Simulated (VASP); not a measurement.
# GaTc (P1) in VASP: single point with PBEsol

Aim: the single point of GaTc with PBEsol.

Program: VASP 6.6.1. These are calculated values, not measurements. Logs are shortened: lines on timing, memory, paths and dates and some standing lists are left out, and cuts for length are marked.

**1. The cell of the first run**

The typed cell holds 8 atoms: a = 5.718 Å, b = 5.718 Å, c = 4.076 Å, α = 90.00°, β = 90.00°, γ = 120.00°.

**2. Single point, PBEsol**

INCAR reads:

```
SYSTEM = GaTc
PREC     = Accurate       ! precision mode
ENCUT    = 400            ! plane-wave cutoff, eV
EDIFF    = 1E-6           ! SCF threshold, eV
ISMEAR   = -1             ! smearing method
SIGMA    = 0.1            ! smearing width, eV
LREAL    = .False.        ! projectors in reciprocal space
LASPH    = .True.         ! aspherical terms in the spheres
NELM     = 120            ! most SCF steps
ALGO     = Normal         ! electronic algorithm
ISIF     = 2              ! what is computed and relaxed
LWAVE    = .False.        ! write WAVECAR
LCHARG   = .False.        ! write CHGCAR
GGA      = PS             ! functional
NBANDS   = 62             ! bands
GGA_COMPAT= .False.
```

KPOINTS reads:

```
Automatic mesh
0
Gamma
  2 2 2
  0 0 0
```

POSCAR reads:

```
GaTc
1.0
    5.7177408800      0.0000000000      0.0000000000
   -2.8588704400      4.9517088600      0.0000000000
    0.0000000000      0.0000000000      4.0762936600
Ga Tc
4 4
Direct
    0.3169029043      0.1750767310      0.5046660451
    0.3674410002      0.7130940247      0.4865262823
    0.8421833655      0.1722898143      0.4955612055
    0.8229911931      0.6243456729      0.5288748014
    0.1991989362      0.3252707390      0.0052555095
    0.1367657854      0.8219194858      0.0051433978
    0.6762731834      0.3377452203     -0.0112926113
    0.6429025580      0.8354800569     -0.0102357689
```

Potentials or basis: VASP PAW PBE potentials, release 64 (Ga_d, Tc_pv).

On the command line:

```
> cat potpaw_PBE.64/Ga_d/POTCAR potpaw_PBE.64/Tc_pv/POTCAR > POTCAR
> mpirun -np 1 vasp_std > vasp.out
```

OUTCAR:

```text
SYSTEM = GaTc
   PREC = Accurate
   ENCUT = 400
   EDIFF = 1E-6
   ISMEAR = -1
   LREAL = .False.
   LASPH = .True.
   NELM = 120
   ISIF = 2
   GGA = PS

 ion  position               nearest neighbor table
   1  0.317  0.175  0.505-   5 2.43   5 2.44   7 2.66   6 2.68   6 2.69   3 2.71   4 2.75   7 2.76
                             2 2.80
   2  0.367  0.713  0.487-   8 2.44   8 2.47   6 2.61   3 2.67   6 2.72   5 2.75   1 2.80   5 2.86
                             4 2.90   4 2.90
   3  0.842  0.172  0.496-   7 2.59   8 2.62   7 2.64   4 2.64   8 2.66   2 2.67   5 2.67   1 2.71
                             5 2.73
   4  0.823  0.624  0.529-   7 2.35   6 2.50   7 2.62   3 2.64   6 2.65   8 2.70   1 2.75   2 2.90
                             2 2.90   8 2.93
   5  0.199  0.325  0.005-   1 2.43   1 2.44   3 2.67   7 2.69   6 2.72   3 2.73   8 2.75   2 2.75
                             2 2.86   8 3.01   7 3.03   6 3.03
   6  0.137  0.822  0.005-   4 2.50   2 2.61   4 2.65   1 2.68   1 2.69   7 2.70   5 2.72   2 2.72
                             8 2.86   8 2.86   7 3.02   5 3.03
   7  0.676  0.338  0.989-   4 2.35   3 2.59   4 2.62   3 2.64   1 2.66   5 2.69   6 2.70   1 2.76
                             8 2.78   8 2.95   6 3.02   5 3.03
   8  0.643  0.835  0.990-   2 2.44   2 2.47   3 2.62   3 2.66   4 2.70   5 2.75   7 2.78   6 2.86
                             6 2.86   4 2.93   7 2.95   5 3.01

  LATTYP: Found a hexagonal cell.
 ALAT       =     5.7177408800
 C/A-ratio  =     0.7129203204

  Lattice vectors:

 A1 = (   5.7177408800,   0.0000000000,   0.0000000000)
 A2 = (  -2.8588704400,   4.9517088600,   0.0000000000)
 A3 = (   0.0000000000,   0.0000000000,   4.0762936600)

Analysis of symmetry for initial positions (statically):
=====================================================================
 Subroutine PRICEL returns:
 Original cell was already a primitive cell.

 Routine SETGRP: Setting up the symmetry group for a
 hexagonal supercell.

 Subroutine GETGRP returns: Found  1 space group operations
 (whereof  1 operations were pure point group operations)
 out of a pool of 24 trial point group operations.

The static configuration has the point symmetry C_1 .

Analysis of symmetry for dynamics (positions and initial velocities):
=====================================================================
 Subroutine PRICEL returns:
 Original cell was already a primitive cell.

 Routine SETGRP: Setting up the symmetry group for a
 hexagonal supercell.

 Subroutine GETGRP returns: Found  1 space group operations
 (whereof  1 operations were pure point group operations)
 out of a pool of 24 trial point group operations.

The dynamic configuration has the point symmetry C_1 .

[... 101 lines left out ...]
   POTIM  = 0.5000    time-step for ionic-motion
   TEBEG  =    0.0;   TEEND  =   0.0 temperature during run
   PSTRESS=    0.0 pullay stress
   NELECT =     104.0000    total number of electrons
   NUPDOWN=      -1.0000    fix difference up-down
   EMIN   =  10.00;   EMAX   =-10.00  energy-range for DOS
   EFERMI =   0.00;   METHOD = LEGACY
   ISMEAR =    -1;   SIGMA  =   0.10  broadening in eV -4-tet -1-fermi 0-gaus
   EFERMI_NEDOS =   21; number of points for ismear=-14 and -15
   IALGO  =     38    algorithm
   IMIX   =      4    mixing-type and parameters
     AMIX     =   0.40;   BMIX     =  1.00
     AMIX_MAG =   1.60;   BMIX_MAG =  1.00
  volume/ion in A,a.u.               =      14.43        97.35
  Fermi-wavevector in a.u.,A,eV,Ry     =   1.581264  2.988155 34.019932  2.500394
  Thomas-Fermi vector in A             =   2.681366
   LORBIT       =      0    0 simple, 1 ext, 2 COOP (PROOUT), +10 PAW based schemes
   GGA     = PS    functional components
   LHFCALC =     F    Hartree Fock is set to
   AEXX    =    0.0000 exact exchange contribution
   IVDW    =     0    specifies the selected vdW correction
   LEPSILON=     F    determine dielectric tensor
   LRPA    =     F    only Hartree local field effects (RPA)
 non-spin polarized calculation
  energy-cutoff  :      400.00
  volume of cell :      115.41
 maximum number of plane-waves:      2120
 NGX is ok and might be reduce to    40
   NGX = 19   NGY = 19   NGZ = 13

 number of electron     103.9999986 magnetization

 Free energy of the ion-electron system (eV)
  ---------------------------------------------------
  ext. energy  EPLUGINS =         0.00000000
  ---------------------------------------------------
  free energy    TOTEN  =       -57.76680991 eV

  energy without entropy =      -57.47383144  energy(sigma->0) =      -57.62032067

 E-fermi :   9.8782     XC(G=0): -13.2122

 val. band max:        9.8442299032   @ k =   0.5000   0.0000   0.5000
 cond. band min:       9.8795660813   @ k =   0.0000   0.0000   0.0000
 fundamental gap:      0.0353361781
 Fermi energy:         9.8782333665

 k-point     1 :       0.0000    0.0000    0.0000
  band No.  band energies     occupation
      1     -29.1951      2.00000
      2     -29.1355      2.00000
      3     -29.1113      2.00000
      4     -28.6553      2.00000
      5     -28.6459      2.00000
      6     -28.6383      2.00000
[... 509 lines left out ...]
     61      14.5511      0.00000
     62      14.8206      0.00000

------------------------ aborting loop because EDIFF is reached ----------------------------------------

  FORCE on cell =-STRESS in cart. coord.  units (eV):
  Direction    XX          YY          ZZ          XY          YZ          ZX
  --------------------------------------------------------------------------------------
  -------------------------------------------------------------------------------------
  Total       -5.3206800     -6.0373658     17.7089064      0.2066955     -1.1183288      0.4840108
  in kB      -73.8639768    -83.8133182    245.8426846      2.8694360    -15.5251230      6.7192474
  external PRESSURE =      29.3884632 kB  Pullay stress =       0.0000000 kB

 VOLUME and BASIS-vectors are now :
 -----------------------------------------------------------------------------
  energy-cutoff  :      400.00
  volume of cell :      115.41
      direct lattice vectors                 reciprocal lattice vectors
     5.717740880  0.000000000  0.000000000     0.174894249  0.100975242  0.000000000
    -2.858870440  4.951708860  0.000000000     0.000000000  0.201950484  0.000000000
     0.000000000  0.000000000  4.076293660     0.000000000  0.000000000  0.245320893

 POSITION                                       TOTAL-FORCE (eV/Angst)
 -----------------------------------------------------------------------------------
      1.31145      0.86693      2.05717         0.615873     -0.823806     -0.140312
      0.06229      3.53103      1.98322        -0.882997     -0.665108      0.540711
      4.32283      0.85313      2.02005         0.318752     -0.196547     -0.104448
      2.92073      3.09158      2.15585        -0.172615      1.365442     -2.294352
      0.20906      1.61065      0.02142        -1.223539      0.618392     -0.361558
     -1.56777      4.06991      0.02097         0.729408      0.403603      0.027894
      2.90119      1.67242      4.03026        -0.779159     -0.942610      1.998763
      1.28742      4.13705      4.03457         1.394277      0.240632      0.333301
 -----------------------------------------------------------------------------------
    total drift:                                0.000336      0.000012     -0.000435

  FREE ENERGIE OF THE ION-ELECTRON SYSTEM (eV)
  ---------------------------------------------------
  free  energy   TOTEN  =       -57.7668099051 eV

  energy  without entropy=      -57.4738314380  energy(sigma->0) =      -57.62032067
```

OSZICAR:

```text
N       E                     dE             d eps       ncg     rms          rms(c)
DAV:   1     0.151204219303E+04    0.15120E+04   -0.41735E+04  1100   0.258E+03
DAV:   2     0.166316978406E+03   -0.13457E+04   -0.13087E+04  1040   0.785E+02
DAV:   3    -0.475235222302E+02   -0.21384E+03   -0.20511E+03  1118   0.244E+02
DAV:   4    -0.610483181716E+02   -0.13525E+02   -0.13088E+02  1186   0.650E+01
DAV:   5    -0.615375454343E+02   -0.48923E+00   -0.48681E+00  1392   0.119E+01    0.329E+01
DAV:   6    -0.583559611300E+02    0.31816E+01   -0.16585E+01  1110   0.193E+01    0.830E+00
DAV:   7    -0.595684367908E+02   -0.12125E+01   -0.13120E+01  1272   0.194E+01    0.122E+01
DAV:   8    -0.579057924779E+02    0.16626E+01   -0.81783E+00  1108   0.113E+01    0.533E+00
DAV:   9    -0.579984993013E+02   -0.92707E-01   -0.20448E+00  1336   0.771E+00    0.484E+00
DAV:  10    -0.577694299589E+02    0.22907E+00   -0.95455E-01  1192   0.453E+00    0.741E-01
DAV:  11    -0.577722349733E+02   -0.28050E-02   -0.77818E-02  1282   0.199E+00    0.695E-01
DAV:  12    -0.577670580875E+02    0.51769E-02   -0.29722E-02  1088   0.119E+00    0.209E-01
DAV:  13    -0.577668201096E+02    0.23798E-03   -0.23299E-03  1212   0.714E-01    0.797E-02
DAV:  14    -0.577668008597E+02    0.19250E-04   -0.47011E-04  1418   0.228E-01    0.209E-02
DAV:  15    -0.577668099632E+02   -0.91035E-05   -0.10439E-04  1168   0.102E-01    0.672E-03
DAV:  16    -0.577668097294E+02    0.23381E-06   -0.10190E-05  1018   0.774E-02    0.311E-03
DAV:  17    -0.577668099051E+02   -0.17565E-06   -0.48737E-06   880   0.158E-02
   1 F= -.57766810E+02 E0= -.57620321E+02  d E =-.292978E+00
```

stdout:

```text
POSCAR found type information on POSCAR GaTc
 POSCAR found :  2 types and       8 ions
 scaLAPACK will be used
 -----------------------------------------------------------------------------
|                                                                             |
|                                                                             |
|     You enforced a specific xc type in the INCAR file but a different       |
|     I HOPE YOU KNOW WHAT YOU ARE DOING!                                     |
|                                                                             |
 -----------------------------------------------------------------------------

 LDA part: xc-table for (Slater+PW92), standard interpolation
 POSCAR, INCAR and KPOINTS ok, starting setup
 FFT: planning ... GRIDC
 FFT: planning ... GRID_SOFT
 FFT: planning ... GRID
 WAVECAR not read
 entering main loop
```

Run time: 88 s. Hardware: 1 thread of Intel Xeon Platinum 8488C (Sapphire Rapids), shared host; peak memory 0.2 GiB.

Results:

```
Free energy            : -57.7668 eV
Pressure               : 2.9 GPa
Largest force          : 2.675 eV/Å
Band gap on the k mesh : zero (bands 52 and 53 overlap by 0.75 eV)
```

Forces on the atoms (eV/Å):
```
Ga   0.616 -0.824 -0.140
Ga  -0.883 -0.665  0.541
Ga   0.319 -0.197 -0.104
Ga  -0.173  1.365 -2.294
Tc  -1.224  0.618 -0.362
Tc   0.729  0.404  0.028
Tc  -0.779 -0.943  1.999
Tc   1.394  0.241  0.333
```

Levels at points of the mesh, in eV from the Fermi level:
| k point | band 47 | band 48 | band 49 | band 50 | band 51 | band 52 | band 53 | band 54 | band 55 | band 56 |
| --- | --- | --- | --- | --- | --- | --- | --- | --- | --- | --- |
| (0.00, 0.00, 0.00) | -1.65 | -1.11 | -0.94 | 0.00 | 0.12 | 0.22 | 0.73 | 0.87 | 1.95 | 2.31 |
| (0.50, 0.00, 0.00) | -1.92 | -1.76 | -1.36 | -0.76 | -0.06 | 0.17 | 0.47 | 0.57 | 1.22 | 1.56 |
| (0.00, 0.50, 0.00) | -2.03 | -1.95 | -1.52 | -0.29 | 0.41 | 0.45 | 0.47 | 0.52 | 1.14 | 1.46 |
| (0.50, 0.50, 0.00) | -1.93 | -1.61 | -1.12 | -0.93 | -0.17 | 0.28 | 0.42 | 0.55 | 1.25 | 1.45 |
| (0.00, 0.00, 0.50) | -0.57 | -0.53 | -0.48 | -0.44 | -0.40 | -0.23 | 0.52 | 0.61 | 0.65 | 0.74 |
| (0.50, 0.00, 0.50) | -1.23 | -1.09 | -1.00 | -0.75 | -0.54 | -0.39 | -0.22 | -0.03 | 0.04 | 0.14 |
| (0.00, 0.50, 0.50) | -1.27 | -1.11 | -1.00 | -0.78 | -0.70 | -0.48 | -0.31 | 0.03 | 0.11 | 0.19 |
| (0.50, 0.50, 0.50) | -1.19 | -1.04 | -0.98 | -0.86 | -0.43 | -0.35 | -0.27 | -0.14 | 0.00 | 0.06 |

Caveat: the k points lie up to 0.77 Å⁻¹ apart, too coarse for converged energies and pressures of a metal; the PAW data sets were made with another functional, which shifts forces and pressure a little.
